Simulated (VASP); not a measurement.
# GaAs: formation energy of Al on the Ga site, part 3 of 5

Wanted: what Al on the Ga site costs in GaAs and how the lattice relaxes round it. The start is a cell from a database of measured crystal structures.

VASP 6.6.1, plane waves and PAW; the level of theory is named at each step.

So far. Step 2 (Relaxing the host crystal): The run ended after 3 ionic steps, 0.002 eV below its first step, once forces and stress met EDIFFG = -0.02. Step 3 (The perfect supercell): The perfect cell has a gap of 0.40 eV on this mesh, with its valence-band top at 2.510 eV, and only the neutral defect is run.

**4. Reference Al**

This step: PBEsol; plane waves and PAW (Al) (VASP 6.6.1).

System of this step: Al. It takes space group Fm-3m (No. 225, cubic). The conventional cell has a = 4.050 Å, b = 4.050 Å, c = 4.050 Å, α = 90.00°, β = 90.00°, γ = 90.00°. Nearest to Al lie 12 Al at 2.86 Å.

The reference for Al is its crystal, relaxed at the cutoff of the large cell.

INCAR reads:

```
SYSTEM = Al
PREC = Normal
ENCUT = 300
EDIFF = 1E-05
NELM = 120
ISMEAR = 1
SIGMA = 0.1
LREAL = Auto
ALGO = Fast
GGA = PS
NBANDS = 7
LORBIT = 11
LWAVE = .FALSE.
LCHARG = .FALSE.
KPAR = 8
LASPH = .TRUE.
IBRION = 2
NSW = 25
ISIF = 3
EDIFFG = -0.02
POTIM = 0.4
```

POSCAR reads:

```
Al
1.0
    0.0000000000      2.0250000000      2.0250000000
    2.0250000000      0.0000000000      2.0250000000
    2.0250000000      2.0250000000      0.0000000000
Al
1
Direct
    0.0000000000      0.0000000000      0.0000000000
```

KPOINTS reads:

```
Automatic mesh
0
Gamma
11 11 11
0 0 0
```

Potentials, in the order of the species: Al (PBE family, release 64).

Started as:

```sh
> mpirun -np 8 vasp_std
```

Output:

```text
[banner, memory and clock lines left out]
running    8 mpi-ranks, on    1 nodes
 distrk:  each k-point on    1 cores,    8 groups
 distr:  one band on    1 cores,    1 groups

 POSCAR found type information on POSCAR Al
 POSCAR found :  1 types and       1 ions
 [... a notice as in an earlier step ...]

|                                                                             |
|               ----> ADVICE to this user running VASP <----                  |
|                                                                             |
|     You have a (more or less) 'small supercell' and for smaller cells       |
|     it is recommended to use the reciprocal-space projection scheme!        |
|     The real-space optimization is not efficient for small cells and it     |
|     is also less accurate ...                                               |
|     Therefore, set LREAL=.FALSE. in the INCAR file.                         |
|                                                                             |

 [... a notice as in an earlier step ...]

 LDA part: xc-table for (Slater+PW92), standard interpolation
 POSCAR, INCAR and KPOINTS ok, starting setup
 FFT: planning ... GRIDC
 FFT: planning ... GRID_SOFT
 FFT: planning ... GRID
 WAVECAR not read
 entering main loop
       N       E                     dE             d eps       ncg     rms          rms(c)
DAV:   1    -0.339889723903E+01   -0.33989E+01   -0.62391E+02   924   0.136E+02
DAV:   2    -0.411874576712E+01   -0.71985E+00   -0.70505E+00  1134   0.155E+01
DAV:   3    -0.412181216849E+01   -0.30664E-02   -0.30592E-02  1064   0.990E-01
DAV:   4    -0.412181622144E+01   -0.40530E-05   -0.40528E-05  1134   0.289E-02
DAV:   5    -0.412181622312E+01   -0.16753E-08   -0.19908E-08  1113   0.503E-04    0.146E+00
RMM:   6    -0.410495784124E+01    0.16858E-01   -0.14659E-03   784   0.200E-01    0.842E-01
RMM:   7    -0.409351503586E+01    0.11443E-01   -0.43791E-03   784   0.335E-01    0.139E-01
RMM:   8    -0.409353033942E+01   -0.15304E-04   -0.25402E-04   784   0.103E-01    0.368E-02
RMM:   9    -0.409353385088E+01   -0.35115E-05   -0.31048E-05   778   0.379E-02
   1 F= -.40935339E+01 E0= -.40930863E+01  d E =-.409353E+01
 curvature:   0.00 expect dE= 0.000E+00 dE for cont linesearch  0.000E+00
 trial: gam= 0.00000 g(F)=  0.369E-66 g(S)=  0.618E-02 ort = 0.000E+00 (trialstep = 0.100E+01)
 search vector abs. value=  0.618E-02
 bond charge predicted
       N       E                     dE             d eps       ncg     rms          rms(c)
DAV:   1    -0.409689963762E+01   -0.33693E-02   -0.36172E-02   882   0.856E-01    0.146E-01
RMM:   2    -0.409672048972E+01    0.17915E-03   -0.15870E-04   784   0.945E-02    0.653E-02
RMM:   3    -0.409660255904E+01    0.11793E-03   -0.53668E-05   784   0.389E-02    0.212E-02
RMM:   4    -0.409660195382E+01    0.60522E-06   -0.14231E-05   594   0.227E-02
   2 F= -.40966020E+01 E0= -.40962081E+01  d E =-.306810E-02
 trial-energy change:   -0.003068  1 .order   -0.002999   -0.006182    0.000183
 step:   0.9730(harm=  0.9713)  dis= 0.00000  next Energy=    -4.096604 (dE=-0.307E-02)
 reached required accuracy - stopping structural energy minimisation
```

Wall time 2.2 s (8 MPI ranks of AMD EPYC 7R43, shared host); peak memory 0.55 GiB.

From OUTCAR (step 4):

```text
  LATTYP: Found a face centered cubic cell.
 ALAT       =     4.0500000000

 Subroutine GETGRP returns: Found 48 space group operations
 (whereof 48 operations were pure point group operations)

The static configuration has the point symmetry O_h .

 Found     56 irreducible k-points:

   k-points           NKPTS =     56   k-points in BZ     NKDIM =     56   number of bands    NBANDS=      7

   dimension x,y,z NGX =    12 NGY =   12 NGZ =   12
   dimension x,y,z NGXF=    24 NGYF=   24 NGZF=   24

   ENCUT  =  300.0 eV  22.05 Ry    4.70 a.u.   4.04  4.04  4.04*2*pi/ulx,y,z

   NELECT =       3.0000    total number of electrons

 E-fermi :   8.1729

 k-point     1 :       0.0000    0.0000    0.0000
  band No.  band energies     occupation
      1      -3.1069      2.00000
      2      20.9073      0.00000
      3      20.9074      0.00000
      4      20.9074      0.00000
      5      22.5222      0.00000
      6      22.5222      0.00000
    ...

 k-point     2 :       0.0909    0.0000    0.0000
  band No.  band energies     occupation
      1      -2.8793      2.00000
      2      17.9774      0.00000
      3      20.2873      0.00000
      4      20.2873      0.00000
      5      23.1556      0.00000
      6      23.4935      0.00000
    ...

  Total        0.0068343      0.0068343      0.0068343     -0.0000000      0.0000000     -0.0000000
  in kB        0.6772849      0.6772849      0.6772849     -0.0000000      0.0000000     -0.0000000
  external PRESSURE =       0.6772849 kB  Pullay stress =       0.0000000 kB

  energy-cutoff  :      300.00
  volume of cell :       16.17
      direct lattice vectors                 reciprocal lattice vectors
    -0.000000000  2.006941414  2.006941414    -0.249135324  0.249135324  0.249135324
     2.006941414 -0.000000000  2.006941414     0.249135324 -0.249135324  0.249135324
     2.006941414  2.006941414  0.000000000     0.249135324  0.249135324 -0.249135324

 POSITION                                       TOTAL-FORCE (eV/Angst)
 -----------------------------------------------------------------------------------
      2.00694      4.01388      2.00694         0.000000      0.000000     -0.000000
 -----------------------------------------------------------------------------------
    total drift:                               -0.000000     -0.000000     -0.000000

  FREE ENERGIE OF THE ION-ELECTRON SYSTEM (eV)
  ---------------------------------------------------
  free  energy   TOTEN  =        -4.0966019538 eV

  energy  without entropy=       -4.0954203869  energy(sigma->0) =       -4.09620810

 total charge
# of ion       s       p       d       tot
------------------------------------------
    1        0.431   0.350   0.000   0.781

[... 1 part as in an earlier step ...]

[... 7 further parts left out ...]
```

This run has no spin polarisation. Its electron count is odd, so without a moment it is a metal by construction. The k-mesh is coarse for a metal. The run keeps the 48 symmetry operations of its start, so it cannot find a distortion of lower symmetry.

Relaxation path:

```csv
step,energy less that of the first step (eV),largest force (eV/Å),pressure (GPa),volume (Å³)
1,0.0000,0.0000,-2.23,16.61
2,-0.0031,0.0000,0.07,16.17
```

```
conventional cell, symmetrised  before  after  change
                         a (Å)   4.050  4.014  -0.9 %
                         b (Å)   4.050  4.014  -0.9 %
                         c (Å)   4.050  4.014  -0.9 %
              volume (Å³/atom)   16.61  16.17  -2.7 %
```

Final coordinates:

```xyz
1
Lattice="0.0000 2.0069 2.0069 2.0069 0.0000 2.0069 2.0069 2.0069 0.0000" Properties=species:S:1:pos:R:3 pbc="T T T"
Al    0.0000    0.0000    0.0000
```

This step gave:

```
electronic cycles                               : 13
electrons                                       : 3
free energy (TOTEN)                             : -4.097 eV
energy at zero smearing                         : -4.096 eV
Fermi energy                                    : 8.173 eV
labelled metallic, from the levels on this mesh : yes
```

The run ended after 2 ionic steps, 0.003 eV below its first step, once forces and stress met EDIFFG = -0.02.

Energy at zero smearing: -4.09621 eV.

**5. Reference Ga**

This step: PBEsol; plane waves and PAW (Ga) (VASP 6.6.1).

System of this step: Ga. Symmetry: Cmce, No. 64, orthorhombic system. Conventional cell: a = 4.432 Å, b = 7.598 Å, c = 4.556 Å, α = 90.00°, β = 90.00°, γ = 90.00°. Nearest to Ga lie 7 Ga at 2.49 to 2.75 Å.

The reference for Ga is its crystal, relaxed at the cutoff of the large cell.

Edit INCAR of step 4 so:

```diff
@@ -1,2 +1,2 @@
-SYSTEM = Al
+SYSTEM = Ga
 PREC = Normal
@@ -10,3 +10,3 @@
 GGA = PS
-NBANDS = 7
+NBANDS = 12
 LORBIT = 11
```

POSCAR reads:

```
Ga
1.0
    2.2160233304     -3.7989918401      0.0000000000
    2.2160233304      3.7989918401      0.0000000000
    0.0000000000      0.0000000000      4.5555035300
Ga
4
Direct
    0.6556957200      0.3443042800      0.4154013900
    0.8443042800      0.1556957200      0.9154013900
    0.3443042800      0.6556957200      0.5845986100
    0.1556957200      0.8443042800      0.0845986100
```

KPOINTS reads:

```
Automatic mesh
0
Gamma
7 7 6
0 0 0
```

PAW data sets: Ga (PBE family, release 64).

Started as:

```sh
> mpirun -np 8 vasp_std
```

Output:

```text
[banner, memory and clock lines left out]
running    8 mpi-ranks, on    1 nodes
 distrk:  each k-point on    1 cores,    8 groups
 distr:  one band on    1 cores,    1 groups

 POSCAR found type information on POSCAR Ga
 POSCAR found :  1 types and       4 ions
 [... a notice as in an earlier step ...]

 [... a notice as in an earlier step ...]

 [... a notice as in an earlier step ...]

 LDA part: xc-table for (Slater+PW92), standard interpolation
 POSCAR, INCAR and KPOINTS ok, starting setup
 FFT: planning ... GRIDC
 FFT: planning ... GRID_SOFT
 FFT: planning ... GRID
 WAVECAR not read
 entering main loop
       N       E                     dE             d eps       ncg     rms          rms(c)
DAV:   1     0.129029999406E+02    0.12903E+02   -0.30464E+03  1536   0.502E+02
DAV:   2    -0.125612814418E+02   -0.25464E+02   -0.24473E+02  1924   0.848E+01
DAV:   3    -0.135082525627E+02   -0.94697E+00   -0.93659E+00  2036   0.166E+01
DAV:   4    -0.135137355091E+02   -0.54829E-02   -0.54800E-02  1780   0.115E+00
DAV:   5    -0.135137573698E+02   -0.21861E-04   -0.21856E-04  1964   0.611E-02    0.522E+00
RMM:   6    -0.134167746393E+02    0.96983E-01   -0.96727E-03  1536   0.918E-01    0.304E+00
RMM:   7    -0.133531335923E+02    0.63641E-01   -0.28544E-02  1536   0.148E+00    0.238E-01
RMM:   8    -0.133532126395E+02   -0.79047E-04   -0.11066E-03  1536   0.250E-01    0.356E-02
RMM:   9    -0.133532169328E+02   -0.42933E-05   -0.77563E-05  1513   0.559E-02
   1 F= -.13353217E+02 E0= -.13353134E+02  d E =-.133532E+02
 curvature:   0.00 expect dE= 0.000E+00 dE for cont linesearch  0.000E+00
 trial: gam= 0.00000 g(F)=  0.678E-04 g(S)=  0.578E-03 ort = 0.000E+00 (trialstep = 0.100E+01)
 search vector abs. value=  0.646E-03
 bond charge predicted
       N       E                     dE             d eps       ncg     rms          rms(c)
DAV:   1    -0.133537239254E+02   -0.51129E-03   -0.35735E-03  1920   0.312E-01    0.543E-02
RMM:   2    -0.133536407966E+02    0.83129E-04   -0.94517E-05  1531   0.600E-02    0.296E-02
RMM:   3    -0.133535988635E+02    0.41933E-04   -0.55843E-05  1536   0.391E-02    0.505E-03
RMM:   4    -0.133535984761E+02    0.38742E-06   -0.36510E-06   926   0.112E-02
   2 F= -.13353598E+02 E0= -.13353495E+02  d E =-.381543E-03
 trial-energy change:   -0.000382  1 .order   -0.000394   -0.000646   -0.000142
 step:   1.2831(harm=  1.2831)  dis= 0.00092  next Energy=   -13.353631 (dE=-0.414E-03)
 reached required accuracy - stopping structural energy minimisation
```

It took 8.6 s on 8 MPI ranks; peak memory 0.8 GiB; 62 s of CPU time.

OUTCAR, selected parts (step 5):

```text
   k-points           NKPTS =     64   k-points in BZ     NKDIM =     64   number of bands    NBANDS=     12

   ENCUT  =  300.0 eV  22.05 Ry    4.70 a.u.   6.21  6.21  6.43*2*pi/ulx,y,z

   NELECT =      12.0000    total number of electrons

 E-fermi :   2.3489

 k-point     1 :       0.0000    0.0000    0.0000
  band No.  band energies     occupation
    ...
      2      -2.0706      2.00000
      3      -1.6679      2.00000
      4       0.6089      2.00000
      5       0.8456      2.00000
      6       1.5326      2.00000
      7       3.2757     -0.00000
      8       3.2940     -0.00000
      9       3.4259     -0.00000
     10       7.5512      0.00000
     11       7.7009      0.00000
    ...

  Total       -0.0027825      0.0523941     -0.0324280      0.0000000      0.0000000      0.0000000
  in kB       -0.0579126      1.0904941     -0.6749321      0.0000000      0.0000000      0.0000000
  external PRESSURE =       0.1192165 kB  Pullay stress =       0.0000000 kB

 POSITION                                       TOTAL-FORCE (eV/Angst)
 -----------------------------------------------------------------------------------
      2.21816     -1.18472      1.89378         0.000000      0.012946      0.011018
      2.21816     -2.62219      4.17279         0.000000     -0.012946      0.011018
      2.21816      1.18472      2.66422         0.000000     -0.012946     -0.011018
      2.21816      2.62219      0.38522         0.000000      0.012946     -0.011018
 -----------------------------------------------------------------------------------
    total drift:                               -0.000000     -0.000000      0.000000

  FREE ENERGIE OF THE ION-ELECTRON SYSTEM (eV)
  ---------------------------------------------------
  free  energy   TOTEN  =       -13.3535984761 eV

  energy  without entropy=      -13.3532892334  energy(sigma->0) =      -13.35349540

[... 1 part as in an earlier step ...]

[... 15 further parts left out ...]
```

The run keeps the 8 symmetry operations of its start, so it cannot find a distortion of lower symmetry.

Step by step:

```
step  energy less that of the first step (eV)  largest force (eV/Å)  pressure (GPa)  volume (Å³)
   1                                   0.0000                0.0209            0.26        76.70
   2                                  -0.0004                0.0170            0.01        76.98
```

```csv
"conventional cell, symmetrised",before,after,change
a (Å),4.432,4.436,+0.1 %
b (Å),7.598,7.614,+0.2 %
c (Å),4.556,4.558,+0.1 %
volume (Å³/atom),19.18,19.24,+0.4 %
```

The relaxed structure:

```
Ga
1.0
     2.21816   -3.80691    0.00000
     2.21816    3.80691    0.00000
     0.00000    0.00000    4.55801
Ga
4
Direct
  0.65560 0.34440 0.41548
  0.84440 0.15560 0.91548
  0.34440 0.65560 0.58452
  0.15560 0.84440 0.08452
```

Numbers from this step:

* electrons: 12
* free energy (TOTEN): -13.35 eV
* energy at zero smearing: -13.35 eV
* Fermi energy: 2.349 eV

The run ended after 2 ionic steps, 0.000 eV below its first step, once forces and stress met EDIFFG = -0.02.

Energy at zero smearing: -13.35350 eV.

(Continued in part 4 of 5.)

[Lines on the potential files, build, host, timing and source positions are cut from VASP's logs without a mark.]

[Logs are printed without paths, hosts, clocks, repeated set-up lines and the standing remarks that a program may print on its own settings, such as how far it seeks lower states.]

[Hosts, paths, dates, database ids (printed as entryN), source tags and the programs' standing remarks are cut or masked in the printed files.]

[In band tables of VASP the shares of atoms and orbitals are scaled to a sum of 1 inside the atoms' spheres.]

[Runs that stopped without an error message from VASP are left out.]
